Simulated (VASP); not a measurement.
Computed with RPBE GGA, VASP's PBE PAW potentials (set 64) (plane waves; VASP). For the first row: Numerical set-up: 520 eV cut-off, 6×6×3 Γ-centred mesh, Gaussian smearing of 0.050 eV, potentials Mg Te.

| system | energy (eV/atom) |
|---|---|
| MgTe (wurtzite) | -2.9786 |
| Mg (hcp) | -1.3361 |
| Te (trig) | -2.8280 |

The references are the elements' solids at the same level; no temperature or zero-point terms are added. In the tellurium reference the chains drifted far apart on relaxation (a = 6.55 Å, 71.4 Å³/atom, far above the real crystal's volume), as no dispersion correction was used, so its energy is that of nearly separate chains and the formation energy rests on it.  Spin-orbit coupling is left out, and its effect on the formation energy was not tested.

Task: What is the formation energy per atom of MgTe?

Result: The references average (2×(-1.3361) + 2×(-2.8280))/4 = -2.0820 eV, so the formation energy is -2.9786 − (-2.0820) = -0.897 eV/atom. Measured: -1.080 eV/atom at 298 K (as given by Yubo Zhang et al., npj Computational Materials (2018), doi:10.1038/s41524-018-0065-z).
